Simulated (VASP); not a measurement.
Set up this calculation in VASP 6.6.1, as the native input.

| Item | Value |
| --- | --- |
| Task | single point |
| Functional | PBEsol |
| Potentials or basis | VASP PAW PBE potentials, release 64 (Si) |
| Cutoff | 520 eV |
| k mesh | 13 × 13 × 11 |
| Occupations | fermi-dirac, width 0.05 eV |
| Spin | no spin polarisation |
| Dipole correction | no |
| Further INCAR settings | ALGO = Normal; EDIFF = 1e-06; NBANDS = 8 |

The structure of Si lies in POSCAR:

```
Si
1.0
   -1.5963573416      1.6405968183      1.2393678609
    1.6755870570     -1.6610319601      1.3735090374
    1.6054597748      1.6691682232     -1.2678397134
Si
1
Direct
    0.0000000000      0.0000000000      0.0000000000
```

One way to write it, as run:

INCAR

```
PREC = Accurate ; ENCUT = 520
EDIFF = 1E-6 ; ISMEAR = -1
SIGMA = 0.05 ; LREAL = False
LASPH = True ; NELM = 80
ALGO = Normal ; ISIF = 2
LWAVE = False ; LCHARG = True
GGA = PS ; LELF = True
LVHAR = True ; NBANDS = 8
```

KPOINTS

```
Automatic mesh
0
Gamma
  13 13 11
```

Potentials or basis: VASP PAW PBE potentials, release 64 (Si).

Run with:

```console
$ cat potpaw_PBE.64/Si/POTCAR > POTCAR
$ mpirun -np 1 vasp_std > vasp.out
```

Results of the run:

The pressure is 0.1 GPa and the band gap on the k mesh is zero (bands 2 and 3 overlap by 12.60 eV).

Caveat: the PAW data sets were made with another functional, which shifts forces and pressure a little.

Run time: 87 s on 1 thread of Intel Xeon 8259CL (shared host), peak memory 0.19 GiB.
